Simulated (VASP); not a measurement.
# LaAgSb2: structure and properties in VASP, part 4 of 7

How well does r2SCAN reproduce what experiment finds for LaAgSb2? The cell is relaxed first, and properties follow on it. The start is a computed cell from the Materials Project.

VASP 6.6.1; r2SCAN; plane waves and PAW (La, Ag, Sb).

Still holding for the runs below: The k-mesh is coarse for a metal.

So far. Step 4 (Band structure (r2SCAN)): There is no gap at this level. Step 5 (Density of states (r2SCAN)): The finer mesh and the other smearing move the Fermi level by +0.23 eV from the 5×5×2 run, one measure of the sampling error in the zero of the bands above. Of the states within 0.3 eV of the Fermi level, the largest shares in the PAW spheres are Sb p 26 %, La f 6 % and Ag d 6 %. The rest lies in smaller channels or between the spheres.

### Step 6. Zone-centre phonons (r2SCAN)

Zone-centre modes test whether the atoms sit at a minimum within this cell. IBRION = 6 takes the force constants from differences of forces between displaced cells, so the forces must be tight.

INCAR reads:

```
SYSTEM = LaAgSb2
PREC = Accurate
ENCUT = 400
EDIFF = 1E-08
NELM = 100
ISMEAR = 1
SIGMA = 0.2
LREAL = .FALSE.
ALGO = Normal
METAGGA = R2SCAN
LASPH = .TRUE.
NBANDS = 40
LORBIT = 11
LWAVE = .FALSE.
LCHARG = .FALSE.
KPAR = 4
IBRION = 6
NFREE = 2
POTIM = 0.015
ISIF = 2
NSW = 1
```

POSCAR reads:

```
LaAgSb2
1.0
    4.4118369873      0.0000000000      0.0000000000
    0.0000000000      4.4118369873      0.0000000000
    0.0000000000      0.0000000000     11.0432034876
La Ag Sb
2 2 4
Direct
    0.0000000000      0.5000000000      0.2623327903
    0.5000000000      0.0000000000      0.7376672097
    0.0000000000      0.0000000000      0.0000000000
    0.5000000000      0.5000000000      0.0000000000
    0.0000000000      0.5000000000      0.8325542166
    0.5000000000      0.0000000000      0.1674457834
    0.0000000000      0.0000000000      0.5000000000
    0.5000000000      0.5000000000      0.5000000000
```

KPOINTS reads:

```
Automatic mesh
0
Gamma
7 7 3
0 0 0
```

Potentials, in the order of the species: La, Ag and Sb (PBE family, release 64).

Started as:

```
> mpirun -np 4 vasp_std
```

What it wrote:

```text
[... set-up lines as in an earlier step ...]
 entering main loop
       N       E                     dE             d eps       ncg     rms          rms(c)
DAV:   1     0.405862380838E+03    0.40586E+03   -0.20127E+04  1600   0.157E+03
DAV:   2    -0.825968990621E+02   -0.48846E+03   -0.45439E+03  1912   0.335E+02
DAV:   3    -0.203450108733E+03   -0.12085E+03   -0.11620E+03  2208   0.171E+02
DAV:   4    -0.226155568819E+03   -0.22705E+02   -0.21695E+02  3088   0.718E+01
DAV:   5    -0.227999446733E+03   -0.18439E+01   -0.17830E+01  2792   0.212E+01    0.109E+01
DAV:   6    -0.211786806538E+03    0.16213E+02   -0.34417E+01  2512   0.425E+01    0.122E+01
DAV:   7    -0.211879008868E+03   -0.92202E-01   -0.48913E+00  2792   0.159E+01    0.685E+00
DAV:   8    -0.211779817421E+03    0.99191E-01   -0.11043E+00  2512   0.698E+00    0.254E+00
DAV:   9    -0.211818642824E+03   -0.38825E-01   -0.21495E-01  2840   0.259E+00    0.615E-01
DAV:  10    -0.211813019166E+03    0.56237E-02   -0.45919E-02  2800   0.169E+00    0.310E-01
DAV:  11    -0.211814982489E+03   -0.19633E-02   -0.14705E-02  3072   0.631E-01    0.124E-01
DAV:  12    -0.211815296485E+03   -0.31400E-03   -0.23780E-03  2872   0.304E-01    0.489E-02
DAV:  13    -0.211815300179E+03   -0.36940E-05   -0.29381E-04  2816   0.123E-01    0.175E-02
DAV:  14    -0.211815300762E+03   -0.58314E-06   -0.66844E-05  2992   0.465E-02    0.972E-03
DAV:  15    -0.211815300289E+03    0.47257E-06   -0.12640E-05  2808   0.193E-02    0.462E-03
DAV:  16    -0.211815298349E+03    0.19403E-05   -0.44977E-06  2920   0.109E-02    0.248E-03
DAV:  17    -0.211815299370E+03   -0.10205E-05   -0.70184E-07  2560   0.569E-03    0.102E-03
DAV:  18    -0.211815298947E+03    0.42261E-06   -0.15006E-07  2656   0.222E-03    0.575E-04
DAV:  19    -0.211815299189E+03   -0.24232E-06   -0.35082E-08  1840   0.139E-03    0.231E-04
DAV:  20    -0.211815299138E+03    0.50973E-07   -0.39858E-09  1280   0.745E-04    0.632E-05
DAV:  21    -0.211815299163E+03   -0.24626E-07   -0.17586E-09  1280   0.533E-04    0.503E-05
DAV:  22    -0.211815299143E+03    0.19540E-07   -0.98542E-10  1280   0.402E-04    0.208E-05
DAV:  23    -0.211815299146E+03   -0.31450E-08   -0.60651E-10  1280   0.335E-04
   1 F= -.21181530E+03 E0= -.21181514E+03  d E =-.471879E-03
 Found     8 degrees of freedom:
 Finite differences POTIM= 0.01500 DOF=   8
 bond charge predicted
       N       E                     dE             d eps       ncg     rms          rms(c)
DAV:   1    -0.211806189946E+03    0.91092E-02   -0.48860E-01  4568   0.314E+00    0.221E-01
DAV:   2    -0.211814176493E+03   -0.79865E-02   -0.48826E-02  5360   0.126E+00    0.904E-02
DAV:   3    -0.211814697887E+03   -0.52139E-03   -0.40126E-03  6008   0.349E-01    0.815E-02
DAV:   4    -0.211814730967E+03   -0.33080E-04   -0.52648E-04  5344   0.930E-02    0.575E-02
DAV:   5    -0.211814781297E+03   -0.50330E-04   -0.54706E-04  4888   0.103E-01    0.271E-02
DAV:   6    -0.211814777740E+03    0.35572E-05   -0.40127E-04  6432   0.111E-01    0.181E-02
DAV:   7    -0.211814809906E+03   -0.32166E-04   -0.12248E-04  6784   0.556E-02    0.243E-02
DAV:   8    -0.211814757794E+03    0.52112E-04   -0.18487E-04  5144   0.768E-02    0.136E-02
DAV:   9    -0.211814754429E+03    0.33650E-05   -0.83563E-05  6992   0.393E-02    0.651E-03
DAV:  10    -0.211814754541E+03   -0.11162E-06   -0.26743E-06  5192   0.764E-03    0.626E-03
DAV:  11    -0.211814753774E+03    0.76689E-06   -0.24502E-06  6928   0.729E-03    0.438E-03
DAV:  12    -0.211814753531E+03    0.24286E-06   -0.46586E-07  6616   0.290E-03    0.367E-03
DAV:  13    -0.211814753442E+03    0.88693E-07   -0.14259E-07  4672   0.161E-03    0.350E-03
DAV:  14    -0.211814753407E+03    0.35474E-07   -0.25575E-08  3496   0.105E-03    0.353E-03
DAV:  15    -0.211814753359E+03    0.47235E-07   -0.24572E-08  3816   0.100E-03    0.356E-03
DAV:  16    -0.211814753330E+03    0.29614E-07   -0.65721E-09  2840   0.857E-04    0.358E-03
DAV:  17    -0.211814753290E+03    0.40055E-07   -0.22300E-08  4168   0.914E-04    0.355E-03
DAV:  18    -0.211814753269E+03    0.20830E-07   -0.59312E-09  2880   0.809E-04    0.357E-03
DAV:  19    -0.211814753243E+03    0.25697E-07   -0.98860E-09  3080   0.735E-04    0.358E-03
DAV:  20    -0.211814753226E+03    0.17187E-07   -0.50862E-09  2816   0.867E-04    0.360E-03
DAV:  21    -0.211814753238E+03   -0.11519E-07   -0.31743E-09  2816   0.651E-04    0.357E-03
DAV:  22    -0.211814753237E+03    0.39017E-09   -0.25599E-09  2816   0.570E-04
   2 F= -.21181475E+03 E0= -.21181460E+03  d E =-.473427E-03
[... from here on, the cycles between the ionic steps are left out ...]
   3 F= -.21181478E+03 E0= -.21181462E+03  d E =-.474382E-03
   4 F= -.21181515E+03 E0= -.21181514E+03  d E =-.208047E-04
   5 F= -.21181420E+03 E0= -.21181388E+03  d E =-.957140E-03
   6 F= -.21181499E+03 E0= -.21181484E+03  d E =-.472545E-03
   7 F= -.21181499E+03 E0= -.21181484E+03  d E =-.472520E-03
   8 F= -.21181490E+03 E0= -.21181474E+03  d E =-.474725E-03
   9 F= -.21181490E+03 E0= -.21181474E+03  d E =-.474714E-03
  10 F= -.21181463E+03 E0= -.21181448E+03  d E =-.467305E-03
  11 F= -.21181463E+03 E0= -.21181448E+03  d E =-.467294E-03
  12 F= -.21181529E+03 E0= -.21181523E+03  d E =-.156827E-03
  13 F= -.21181415E+03 E0= -.21181388E+03  d E =-.797128E-03
  14 F= -.21181532E+03 E0= -.21181514E+03  d E =-.551116E-03
  15 F= -.21181532E+03 E0= -.21181514E+03  d E =-.551081E-03
  16 F= -.21181481E+03 E0= -.21181466E+03  d E =-.452766E-03
 Finite differences progress:
  Degree of freedom:   8/  8
  Displacement:        1/  2
  Total:              15/ 16
 bond charge predicted
       N       E                     dE             d eps       ncg     rms          rms(c)
DAV:   1    -0.211813235880E+03    0.15776E-02   -0.21899E-01  2856   0.123E+00    0.992E-02
DAV:   2    -0.211814725734E+03   -0.14899E-02   -0.11826E-02  4120   0.608E-01    0.455E-02
DAV:   3    -0.211814781601E+03   -0.55866E-04   -0.98664E-04  4456   0.172E-01    0.259E-02
DAV:   4    -0.211814802557E+03   -0.20956E-04   -0.10979E-04  3952   0.527E-02    0.178E-02
DAV:   5    -0.211814810683E+03   -0.81265E-05   -0.22889E-05  3984   0.253E-02    0.673E-03
DAV:   6    -0.211814813183E+03   -0.24997E-05   -0.69495E-06  4320   0.140E-02    0.257E-03
DAV:   7    -0.211814813493E+03   -0.30978E-06   -0.11260E-06  4200   0.559E-03    0.668E-04
DAV:   8    -0.211814813512E+03   -0.19532E-07   -0.22905E-07  4312   0.199E-03    0.354E-04
DAV:   9    -0.211814813520E+03   -0.76934E-08   -0.29779E-08  2904   0.970E-04
  17 F= -.21181481E+03 E0= -.21181466E+03  d E =-.452756E-03
 Finite differences progress:
  Degree of freedom:   8/  8
  Displacement:        2/  2
  Total:              16/ 16
```

Elapsed: 49 min, on 4 MPI ranks of Intel Xeon Platinum 8488C (Sapphire Rapids), shared host; peak memory 2.3 GiB; 3.3 h of CPU time.

Parts of OUTCAR (step 6):

```text
   k-points           NKPTS =     20   k-points in BZ     NKDIM =     20   number of bands    NBANDS=     40

   NELECT =      64.0000    total number of electrons

 E-fermi :   7.7928

 k-point     1 :       0.0000    0.0000    0.0000
  band No.  band energies     occupation
    ...
     26       4.8187      2.00000
     27       6.5942      2.00000
     28       6.5951      2.00000
     29       6.8875      2.00000
     30       7.1316      2.00003
     31       8.1996     -0.01430
     32       8.2019     -0.01376
     33       8.4542     -0.00003
     34       9.5357     -0.00000
     35       9.9816     -0.00000
    ...

  Total       -0.3099177     -0.2554781     -0.1763020      0.0000000      0.0000000      0.0000000
  in kB       -2.3100586     -1.9042777     -1.3141166      0.0000000      0.0000000      0.0000000
  external PRESSURE =      -1.8428177 kB  Pullay stress =       0.0000000 kB

 POSITION                                       TOTAL-FORCE (eV/Angst)
 -----------------------------------------------------------------------------------
      0.00000      2.20592      2.89699         0.000000      0.000000      0.004068
      2.20592      0.00000      8.14621         0.000000      0.000000     -0.055526
      0.00000      0.00000      0.00000         0.000000      0.000000      0.001733
      2.20592      2.20592      0.00000         0.000000      0.000000     -0.001371
      0.00000      2.20592      9.19407         0.000000      0.000000      0.031624
      2.20592      0.00000      1.84914         0.000000      0.000000     -0.044001
      0.00000      0.00000      5.50660         0.000000      0.000000      0.064731
      2.20592      2.20592      5.52160         0.000000      0.000000     -0.001257
 -----------------------------------------------------------------------------------
    total drift:                                0.000000      0.000000      0.000250

  FREE ENERGIE OF THE ION-ELECTRON SYSTEM (eV)
  ---------------------------------------------------
  free  energy   TOTEN  =      -211.8148135200 eV

  energy  without entropy=     -211.8143607643  energy(sigma->0) =     -211.81466260

 Eigenvectors and eigenvalues of the dynamical matrix
 ----------------------------------------------------

   1 f  =    4.484523 THz    28.177086 2PiTHz  149.587569 cm-1    18.546486 meV
             X         Y         Z           dx          dy          dz
      0.000000  2.205918  2.896994     0.113798    0.332460    0.000000
      2.205918  0.000000  8.146209    -0.113798   -0.332460   -0.000000
      0.000000  0.000000  0.000000     0.077992   -0.227854   -0.000000
      2.205918  2.205918  0.000000    -0.077992    0.227854   -0.000000
      0.000000  2.205918  9.194066     0.182663    0.533650    0.000000
      2.205918  0.000000  1.849138    -0.182663   -0.533650   -0.000000
      0.000000  0.000000  5.521602     0.006245   -0.018245   -0.000000
      2.205918  2.205918  5.521602    -0.006245    0.018245   -0.000000

   2 f  =    4.484523 THz    28.177086 2PiTHz  149.587569 cm-1    18.546486 meV
             X         Y         Z           dx          dy          dz
      0.000000  2.205918  2.896994    -0.332460    0.113798   -0.000000
      2.205918  0.000000  8.146209     0.332460   -0.113798    0.000000
      0.000000  0.000000  0.000000    -0.227854   -0.077992    0.000000
      2.205918  2.205918  0.000000     0.227854    0.077992    0.000000
      0.000000  2.205918  9.194066    -0.533650    0.182663   -0.000000
      2.205918  0.000000  1.849138     0.533650   -0.182663    0.000000
      0.000000  0.000000  5.521602    -0.018245   -0.006245   -0.000000
      2.205918  2.205918  5.521602     0.018245    0.006245    0.000000

   3 f  =    4.118895 THz    25.879778 2PiTHz  137.391535 cm-1    17.034372 meV
             X         Y         Z           dx          dy          dz
      0.000000  2.205918  2.896994    -0.000000    0.000000   -0.430265
[...]
0.000000  0.000000  0.000000     0.000000    0.000000    0.377665
      2.205918  2.205918  0.000000    -0.000000   -0.000000    0.377665
      0.000000  2.205918  9.194066     0.000000    0.000000   -0.440755
      2.205918  0.000000  1.849138    -0.000000    0.000000   -0.440755
      0.000000  0.000000  5.521602    -0.000000   -0.000000   -0.246762
      2.205918  2.205918  5.521602    -0.000000   -0.000000   -0.246762

   7 f  =    3.684777 THz    23.152137 2PiTHz  122.910930 cm-1    15.239006 meV
             X         Y         Z           dx          dy          dz
      0.000000  2.205918  2.896994    -0.000000   -0.000000   -0.484702
      2.205918  0.000000  8.146209    -0.000000   -0.000000    0.484702
      0.000000  0.000000  0.000000    -0.000000   -0.000000   -0.000000
      2.205918  2.205918  0.000000    -0.000000    0.000000   -0.000000
      0.000000  2.205918  9.194066     0.000000    0.000000   -0.514844
      2.205918  0.000000  1.849138     0.000000    0.000000    0.514844
      0.000000  0.000000  5.521602     0.000000    0.000000    0.000000
      2.205918  2.205918  5.521602     0.000000    0.000000    0.000000

   8 f  =    3.218954 THz    20.225282 2PiTHz  107.372736 cm-1    13.312517 meV
             X         Y         Z           dx          dy          dz
      0.000000  2.205918  2.896994    -0.000000    0.000000    0.514844
      2.205918  0.000000  8.146209    -0.000000    0.000000   -0.514844
      0.000000  0.000000  0.000000     0.000000    0.000000   -0.000000
      2.205918  2.205918  0.000000     0.000000    0.000000    0.000000
      0.000000  2.205918  9.194066     0.000000   -0.000000   -0.484702
      2.205918  0.000000  1.849138     0.000000   -0.000000    0.484702
      0.000000  0.000000  5.521602     0.000000    0.000000   -0.000000
      2.205918  2.205918  5.521602     0.000000   -0.000000    0.000000

   9 f  =    2.989503 THz    18.783601 2PiTHz   99.719085 cm-1    12.363585 meV
             X         Y         Z           dx          dy          dz
      0.000000  2.205918  2.896994     0.000000    0.000000   -0.000000
      2.205918  0.000000  8.146209    -0.000000   -0.000000    0.000000
      0.000000  0.000000  0.000000    -0.000000    0.000000   -0.170276
      2.205918  2.205918  0.000000     0.000000   -0.000000    0.170276
      0.000000  2.205918  9.194066     0.000000    0.000000    0.000000
      2.205918  0.000000  1.849138     0.000000    0.000000    0.000000
      0.000000  0.000000  5.521602    -0.000000   -0.000000   -0.686299
      2.205918  2.205918  5.521602    -0.000000   -0.000000    0.686299

  10 f  =    2.770446 THz    17.407223 2PiTHz   92.412117 cm-1    11.457637 meV
             X         Y         Z           dx          dy          dz
      0.000000  2.205918  2.896994    -0.115064    0.412071    0.000000
      2.205918  0.000000  8.146209     0.115064   -0.412071   -0.000000
      0.000000  0.000000  0.000000     0.150522    0.539055    0.000000
      2.205918  2.205918  0.000000    -0.150522   -0.539055   -0.000000
      0.000000  2.205918  9.194066     0.007907   -0.028316    0.000000
      2.205918  0.000000  1.849138    -0.007907    0.028316   -0.000000
      0.000000  0.000000  5.521602    -0.014373   -0.051472    0.000000
      2.205918  2.205918  5.521602     0.014373    0.051472   -0.000000

  11 f  =    2.770446 THz    17.407223 2PiTHz   92.412117 cm-1    11.457637 meV
             X         Y         Z           dx          dy          dz
      0.000000  2.205918  2.896994    -0.412071   -0.115064    0.000000
      2.205918  0.000000  8.146209     0.412071    0.115064   -0.000000
      0.000000  0.000000  0.000000     0.539055   -0.150522    0.000000
      2.205918  2.205918  0.000000    -0.539055    0.150522   -0.000000
    [... 144 further lines ...]
      2.205918  0.000000  1.849138     0.063035    0.014297   -0.000000
      0.000000  0.000000  5.521602    -0.675814    0.153284   -0.000000
      2.205918  2.205918  5.521602     0.675814   -0.153284   -0.000000

 ELASTIC MODULI CONTR FROM IONIC RELAXATION (kBar)
 Direction    XX          YY          ZZ          XY          YZ          ZX
 --------------------------------------------------------------------------------
 XX         -56.4074      6.4401     -7.8027      0.0000      0.0000      0.0000
 YY           6.4401    -56.4074     -7.8027      0.0000      0.0000      0.0000
 ZZ          -7.8027     -7.8027    -73.5591      0.0000      0.0000      0.0000
 XY           0.0000      0.0000      0.0000      0.0000      0.0000      0.0000
 YZ           0.0000      0.0000      0.0000      0.0000    -54.2254     -0.0000
 ZX           0.0000      0.0000      0.0000      0.0000     -0.0000    -54.2251
 --------------------------------------------------------------------------------

[... 7 parts as in an earlier step ...]

[... 9 further parts left out ...]
```

The last energy, forces, stress and levels in OUTCAR belong to the last displaced cell, not to the cell of POSCAR.

Numbers from this step:

```yaml
bands: 40
irreducible_k_points: 20
pressure_of_the_cell: -0.1852 GPa
largest_force_of_the_cell: 0.03785 eV/Å
```

Modes at Γ, with each element's share of the kinetic energy (negative means imaginary):

```
mode  frequency (cm⁻¹)  symmetry  La %  Ag %  Sb %
   1             -62.2        Eg     3     0    97
   2             -62.2        Eg     3     0    97
   3              -2.0  acoustic    27    23    50
   4              -1.0  acoustic    29    21    49
   5              -1.0  acoustic    29    21    49
   6              53.6        Eg    36    26    39
   7              53.6        Eg    36    26    39
   8              55.1        Eu     1    27    73
   9              55.1        Eu     1    27    73
  10              77.1       A2u    16    27    57
  11              84.0        Eu    35    47    17
  12              84.0        Eu    35    47    17
  13              88.6        Bg     0    94     6
  14              92.4        Eg    37    63     1
  15              92.4        Eg    37    63     1
  16              99.7        Bg     0     6    94
  17             107.4       A1g    53     0    47
  18             122.9       A1g    47     0    53
  19             124.5       A2u    20    29    51
  20             131.4        Eu    35     4    61
  21             131.4        Eu    35     4    61
  22             137.4       A2u    37    22    41
  23             149.6        Eg    25    12    64
  24             149.6        Eg    25    12    64
```

Displacements in mode 2 (-62.2 cm⁻¹), the largest set to 1:
```
La1 -0.04  0.16  0.00
La2  0.04 -0.16  0.00
Ag3 -0.01 -0.05  0.00
Ag4  0.01  0.05  0.00
Sb5  0.02 -0.09  0.00
Sb6 -0.02  0.09  0.00
Sb7  0.23  1.00  0.00
Sb8 -0.23 -1.00  0.00
```

Displacements in mode 24 (149.6 cm⁻¹), the largest set to 1:
```
La1  0.20  0.58  0.00
La2 -0.20 -0.58  0.00
Ag3  0.16 -0.45  0.00
Ag4 -0.16  0.45  0.00
Sb5  0.34  1.00  0.00
Sb6 -0.34 -1.00  0.00
Sb7  0.01 -0.03  0.00
Sb8 -0.01  0.03  0.00
```

The three acoustic modes lie within 2.0 cm⁻¹ of zero, but 2 optical modes are imaginary, so the cell is a saddle point and not a minimum. By the characters of their eigenvectors the optical modes sort into (cm⁻¹) Raman active: Eg 62i, Eg 54, Bg 89, Eg 92, Bg 100, A1g 107, A1g 123, Eg 150; infrared active: Eu 55, A2u 77, Eu 84, A2u 125, Eu 131, A2u 137. B labels carry no number here, since it depends on the setting of the axes. With a centre of inversion no mode is active in both.

(Continued in part 5 of 7.)

[Lines on the potential files, build, host, timing and source positions are cut from VASP's logs without a mark.]

[Logs are printed without paths, hosts, clocks, repeated set-up lines and the standing remarks that a program may print on its own settings, such as how far it seeks lower states.]

[Hosts, paths, dates, database ids (printed as entryN), source tags and the programs' standing remarks are cut or masked in the printed files.]

[A measured line is paired with the nearest computed mode of its activity, which favours agreement.]

[In band tables of VASP the shares of atoms and orbitals are scaled to a sum of 1 inside the atoms' spheres.]
